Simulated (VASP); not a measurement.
# LaAg (Pm-3m) in VASP: single point with PBEsol

Aim: the single point of LaAg with PBEsol.

All numbers are computed with VASP 6.6.1; they aren't measurements. Logs are shortened: lines on timing, memory, paths and dates and some standing lists are left out, and cuts for length are marked.

## 1. The cell of the first run

The structure is cubic, space group Pm-3m (No. 221). The conventional cell has a = 3.760 Å, b = 3.760 Å, c = 3.760 Å, α = 90.00°, β = 90.00°, γ = 90.00°. Within 4.3 Å of La (site symmetry m-3m) lie 8 Ag at 3.26 Å and 6 La at 3.76 Å. Ag (site symmetry m-3m) has 8 La at 3.26 Å and 6 Ag at 3.76 Å within 4.3 Å.

## 2. Single point, PBEsol

Input file INCAR:

```
PREC = Accurate
ENCUT = 500
EDIFF = 1E-6
ISMEAR = -1
SIGMA = 0.1
LREAL = F
LASPH = T
NELM = 200
ALGO = Normal
ISIF = 2
LWAVE = F
LCHARG = F
GGA = PS
NBANDS = 18
GGA_COMPAT = F
LMAXMIX = 6
```

Input file KPOINTS:

```
regular mesh
0
Gamma
  6 6 6
```

Input file POSCAR:

```
LaAg
1.0
    3.7600000000      0.0000000000      0.0000000000
    0.0000000000      3.7600000000      0.0000000000
    0.0000000000      0.0000000000      3.7600000000
La Ag
1 1
Direct
    0.5000000000      0.5000000000      0.5000000000
    0.0000000000      0.0000000000      0.0000000000
```

Potentials or basis: VASP PAW PBE potentials, release 64 (La, Ag).

Launch:

```console
cat potpaw_PBE.64/La/POTCAR potpaw_PBE.64/Ag/POTCAR > POTCAR
mpirun -np 1 vasp_std > vasp.out
```

OUTCAR:

```text
PREC = Accurate
   ENCUT = 500
   EDIFF = 1E-6
   ISMEAR = -1
   LREAL = F
   LASPH = T
   NELM = 200
   ISIF = 2
   GGA = PS

 ion  position               nearest neighbor table
   1  0.500  0.500  0.500-   2 3.26   2 3.26   2 3.26   2 3.26   2 3.26   2 3.26   2 3.26   2 3.26

   2  0.000  0.000  0.000-   1 3.26   1 3.26   1 3.26   1 3.26   1 3.26   1 3.26   1 3.26   1 3.26

  LATTYP: Found a simple cubic cell.
 ALAT       =     3.7600000000

  Lattice vectors:

 A1 = (   3.7600000000,   0.0000000000,   0.0000000000)
 A2 = (   0.0000000000,   3.7600000000,   0.0000000000)
 A3 = (   0.0000000000,   0.0000000000,   3.7600000000)

Analysis of symmetry for initial positions (statically):
=====================================================================
 Subroutine PRICEL returns:
 Original cell was already a primitive cell.

 Routine SETGRP: Setting up the symmetry group for a
 simple cubic supercell.

 Subroutine GETGRP returns: Found 48 space group operations
 (whereof 48 operations were pure point group operations)
 out of a pool of 48 trial point group operations.

The static configuration has the point symmetry O_h .

Analysis of symmetry for dynamics (positions and initial velocities):
=====================================================================
 Subroutine PRICEL returns:
 Original cell was already a primitive cell.

 Routine SETGRP: Setting up the symmetry group for a
 simple cubic supercell.

 Subroutine GETGRP returns: Found 48 space group operations
 (whereof 48 operations were pure point group operations)
 out of a pool of 48 trial point group operations.

The dynamic configuration has the point symmetry O_h .

 Subroutine INISYM returns: Found 48 space group operations
 (whereof 48 operations are pure point group operations),
 and found     1 'primitive' translations

----------------------------------------------------------------------------------------

                                     Primitive cell

  volume of cell :      53.1574

  direct lattice vectors                    reciprocal lattice vectors
     3.760000000  0.000000000  0.000000000     0.265957447  0.000000000  0.000000000
     0.000000000  3.760000000  0.000000000     0.000000000  0.265957447  0.000000000
     0.000000000  0.000000000  3.760000000     0.000000000  0.000000000  0.265957447

  length of vectors
     3.760000000  3.760000000  3.760000000     0.265957447  0.265957447  0.265957447

  position of ions in fractional coordinates (direct lattice)
     0.500000000  0.500000000  0.500000000
     0.000000000  0.000000000  0.000000000

  ion indices of the primitive-cell ions
   primitive index   ion index
                 1           1
                 2           2

----------------------------------------------------------------------------------------

 KPOINTS: regular mesh

Automatic generation of k-mesh.
 Grid dimensions read from file:
 generate k-points for:    6    6    6

 Generating k-lattice:

  Cartesian coordinates                     Fractional coordinates (reciprocal lattice)
     0.044326241  0.000000000  0.000000000     0.166666667  0.000000000  0.000000000
     0.000000000  0.044326241  0.000000000     0.000000000  0.166666667  0.000000000
     0.000000000  0.000000000  0.044326241     0.000000000  0.000000000  0.166666667

  Length of vectors
     0.044326241  0.044326241  0.044326241

  Shift w.r.t. Gamma in fractional coordinates (k-lattice)
     0.000000000  0.000000000  0.000000000

 Subroutine IBZKPT returns following result:
 ===========================================

 Found     20 irreducible k-points:

 Following reciprocal coordinates:
            Coordinates               Weight
  0.000000  0.000000  0.000000      1.000000
  0.166667  0.000000  0.000000      6.000000
  0.333333  0.000000  0.000000      6.000000
  0.500000  0.000000  0.000000      3.000000
  0.166667  0.166667  0.000000     12.000000
  0.333333  0.166667  0.000000     24.000000
[... 12 lines left out ...]
  0.500000  0.500000  0.333333      6.000000
  0.500000  0.500000  0.500000      1.000000
   k-points           NKPTS =     20   k-points in BZ     NKDIM =     20   number of bands    NBANDS=     18
   number of dos      NEDOS =    301   number of ions     NIONS =      2
   total plane-waves  NPLWV =  21952
   dimension x,y,z NGX =    28 NGY =   28 NGZ =   28
   dimension x,y,z NGXF=    56 NGYF=   56 NGZF=   56
   ions per type =               1   1
   NGX,Y,Z   is equivalent  to a cutoff of  12.38, 12.38, 12.38 a.u.
   NGXF,Y,Z  is equivalent  to a cutoff of  24.76, 24.76, 24.76 a.u.
 SYSTEM =  unknown system
   PREC   = accura    normal or accurate (medium, high low for compatibility)
   ISTART =      0    job   : 0-new  1-cont  2-samecut
   ICHARG =      2    charge: 1-file 2-atom 10-const
   ISPIN  =      1    spin polarized calculation?
   LNONCOLLINEAR =      F non collinear calculations
   LSORBIT =      F    spin-orbit coupling
   LASPH  =      T    aspherical Exc in radial PAW
   ENCUT  =  500.0 eV  36.75 Ry    6.06 a.u.   6.86  6.86  6.86*2*pi/ulx,y,z
   NELM   =    200;   NELMIN=  2; NELMDL= -5     # of ELM steps
   EDIFF  = 0.1E-05   stopping-criterion for ELM
   LREAL  =      F    real-space projection
   EDIFFG = 0.1E-04   stopping-criterion for IOM
   NSW    =      0    number of steps for IOM
   IBRION =     -1    ionic relax: 0-MD 1-quasi-New 2-CG
   NFREE  =      0    steps in history (QN), initial steepest desc. (CG)
   ISIF   =      2    stress and relaxation
   ISYM   =      2    0-nonsym 1-usesym 2-fastsym
   POTIM  = 0.5000    time-step for ionic-motion
   TEBEG  =    0.0;   TEEND  =   0.0 temperature during run
   PSTRESS=    0.0 pullay stress
   NELECT =      22.0000    total number of electrons
   NUPDOWN=      -1.0000    fix difference up-down
   EMIN   =  10.00;   EMAX   =-10.00  energy-range for DOS
   EFERMI =   0.00;   METHOD = LEGACY
   ISMEAR =    -1;   SIGMA  =   0.10  broadening in eV -4-tet -1-fermi 0-gaus
   EFERMI_NEDOS =   21; number of points for ismear=-14 and -15
   IALGO  =     38    algorithm
   IMIX   =      4    mixing-type and parameters
     AMIX     =   0.40;   BMIX     =  1.00
     AMIX_MAG =   1.60;   BMIX_MAG =  1.00
  volume/ion in A,a.u.               =      26.58       179.36
  Fermi-wavevector in a.u.,A,eV,Ry     =   1.220004  2.305473 20.251040  1.488409
  Thomas-Fermi vector in A             =   2.355236
   LORBIT       =      0    0 simple, 1 ext, 2 COOP (PROOUT), +10 PAW based schemes
   GGA     = PS    functional components
   LHFCALC =     F    Hartree Fock is set to
   AEXX    =    0.0000 exact exchange contribution
   IVDW    =     0    specifies the selected vdW correction
   LEPSILON=     F    determine dielectric tensor
   LRPA    =     F    only Hartree local field effects (RPA)
 non-spin polarized calculation
  energy-cutoff  :      500.00
  volume of cell :       53.16
 maximum number of plane-waves:      1376
 NGX is ok and might be reduce to    28
   NGX = 13   NGY = 13   NGZ = 13

 number of electron      21.9999985 magnetization

 Free energy of the ion-electron system (eV)
  ---------------------------------------------------
  ext. energy  EPLUGINS =         0.00000000
  ---------------------------------------------------
  free energy    TOTEN  =        -9.11779690 eV

  energy without entropy =       -9.04612649  energy(sigma->0) =       -9.08196170

 E-fermi :   8.2430     XC(G=0): -10.6539

 val. band max:        8.2138669204   @ k =   0.3333   0.0000   0.0000
 cond. band min:       8.3217936015   @ k =   0.5000   0.5000   0.1667
 fundamental gap:      0.1079266812
 Fermi energy:         8.2429584447

 k-point     1 :       0.0000    0.0000    0.0000
  band No.  band energies     occupation
      1     -24.7279      2.00000
      2      -8.0697      2.00000
      3      -8.0697      2.00000
      4      -8.0697      2.00000
      5       2.9310      2.00000
      6       2.9310      2.00000
[... 10 lines left out ...]
     17      10.0193      0.00000
     18      10.0193      0.00000

 k-point     2 :       0.1667    0.0000    0.0000
  band No.  band energies     occupation
      1     -24.7112      2.00000
      2      -8.2897      2.00000
      3      -8.0549      2.00000
      4      -8.0549      2.00000
      5       2.9909      2.00000
      6       3.1072      2.00000
[... 10 lines left out ...]
     17      10.0575      0.00000
     18      10.0591      0.00000

 k-point     3 :       0.3333    0.0000    0.0000
  band No.  band energies     occupation
      1     -24.6777      2.00000
      2      -8.6959      2.00000
      3      -8.0251      2.00000
      4      -8.0251      2.00000
      5       3.1173      2.00000
      6       3.4518      2.00000
[... 10 lines left out ...]
     17      10.1340      0.00000
     18      10.1350      0.00000

 k-point     4 :       0.5000    0.0000    0.0000
  band No.  band energies     occupation
      1     -24.6607      2.00000
      2      -8.8850      2.00000
      3      -8.0101      2.00000
      4      -8.0101      2.00000
      5       3.1842      2.00000
      6       3.5834      2.00000
[... 291 lines left out ...]
      4      -8.4997      2.00000
      5       3.2992      2.00000
      6       3.3917      2.00000
[... 10 lines left out ...]
     17      10.2943      0.00000
     18      10.3037      0.00000

 k-point    19 :       0.5000    0.5000    0.3333
  band No.  band energies     occupation
      1     -24.5522      2.00000
      2      -8.6707      2.00000
      3      -8.6707      2.00000
      4      -8.4794      2.00000
      5       3.4406      2.00000
      6       3.4541      2.00000
[... 10 lines left out ...]
     17      10.3155      0.00000
     18      10.3173      0.00000

 k-point    20 :       0.5000    0.5000    0.5000
  band No.  band energies     occupation
      1     -24.5365      2.00000
      2      -8.6509      2.00000
      3      -8.6509      2.00000
      4      -8.6509      2.00000
      5       3.5386      2.00000
      6       3.5386      2.00000
[... 10 lines left out ...]
     17      10.3176      0.00000
     18      10.3176      0.00000

------------------------ aborting loop because EDIFF is reached ----------------------------------------

  FORCE on cell =-STRESS in cart. coord.  units (eV):
  Direction    XX          YY          ZZ          XY          YZ          ZX
  --------------------------------------------------------------------------------------
  -------------------------------------------------------------------------------------
  Total       -0.0156372     -0.0156372     -0.0156372      0.0000000      0.0000000      0.0000000
  in kB       -0.4713087     -0.4713087     -0.4713087      0.0000000      0.0000000      0.0000000
  external PRESSURE =      -0.4713087 kB  Pullay stress =       0.0000000 kB

 VOLUME and BASIS-vectors are now :
 -----------------------------------------------------------------------------
  energy-cutoff  :      500.00
  volume of cell :       53.16
      direct lattice vectors                 reciprocal lattice vectors
     3.760000000  0.000000000  0.000000000     0.265957447  0.000000000  0.000000000
     0.000000000  3.760000000  0.000000000     0.000000000  0.265957447  0.000000000
     0.000000000  0.000000000  3.760000000     0.000000000  0.000000000  0.265957447

 POSITION                                       TOTAL-FORCE (eV/Angst)
 -----------------------------------------------------------------------------------
      1.88000      1.88000      1.88000         0.000000      0.000000      0.000000
      0.00000      0.00000      0.00000         0.000000      0.000000      0.000000
 -----------------------------------------------------------------------------------
    total drift:                               -0.000000      0.000000      0.000000

  FREE ENERGIE OF THE ION-ELECTRON SYSTEM (eV)
  ---------------------------------------------------
  free  energy   TOTEN  =        -9.1177969037 eV

  energy  without entropy=       -9.0461264894  energy(sigma->0) =       -9.08196170
```

Wall time 18 s (1 thread of Intel Xeon 8481C, shared host); peak memory 0.18 GiB.

Results:

```
Free energy            : -9.1178 eV
Pressure               : 0.0 GPa
Band gap on the k mesh : zero (bands 11 and 12 overlap by 2.63 eV)
```

Caveat: the PAW data sets were made with another functional, which shifts forces and pressure a little; spin-orbit coupling is left out, which moves the levels of the heavy elements.

The gap in the log of VASP goes by the Fermi energy; the results here count the filled bands.